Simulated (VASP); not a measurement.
Crystal: YbH3.

```xyz
4
Lattice="0.0000 2.6050 2.6050 2.6050 0.0000 2.6050 2.6050 2.6050 0.0000" Properties=species:S:1:pos:R:3 pbc="T T T"
Yb    0.0000    0.0000    0.0000
H     3.9075    3.9075    3.9075
H     1.3025    1.3025    1.3025
H     2.6050    2.6050    2.6050
```

The cell comes from a database or a generator and needn't be the stable form of this composition.

```yaml
Program: VASP 6.6.1
Task: relaxation of cell and atoms
Functional: PBE
Potentials_or_basis: VASP PAW PBE potentials, release 64 (Yb, H)
Cutoff: 600 eV
k_mesh: 6 × 6 × 6
Occupations: gaussian, width 0.1 eV
Spin: no spin polarisation
```

At the start: pressure -5.4 GPa; volume 8.84 Å³/atom.

Q: How do energy, volume and symmetry change on relaxing?

A: Over 4 steps the energy falls by 11.2 meV/atom and the volume is 8.20 Å³/atom (-7.2 %); space group Fm-3m (No. 225, to 0.05 Å).

Step by step:
```csv
step,energy change (eV),largest force (eV/Å),pressure (GPa),volume (Å³)
1,0.0000,0.0000,-5.41,35.35
2,-0.0370,0.0000,-2.66,33.85
3,-0.0182,0.0000,4.87,31.10
4,-0.0448,0.0000,0.33,32.81
```

Final structure:
```xyz
4
Lattice="0.0000 2.5409 2.5409 2.5409 0.0000 2.5409 2.5409 2.5409 0.0000" Properties=species:S:1:pos:R:3 pbc="T T T"
Yb    0.0000    0.0000    0.0000
H     3.8114    3.8114    3.8114
H     1.2705    1.2705    1.2705
H     2.5409    2.5409    2.5409
```

Caveat: without U or exact exchange the f levels are misplaced, which can close gaps and shift moments and volumes.

Time and hardware: the PBE cell relaxation behind this (4 atoms in its input) took 3.4 min on one MPI rank of AMD EPYC 7R43 (Zen 3). The command was `mpirun -np 1 vasp_std > vasp.out`. The host was shared with other jobs, which can slow a run.
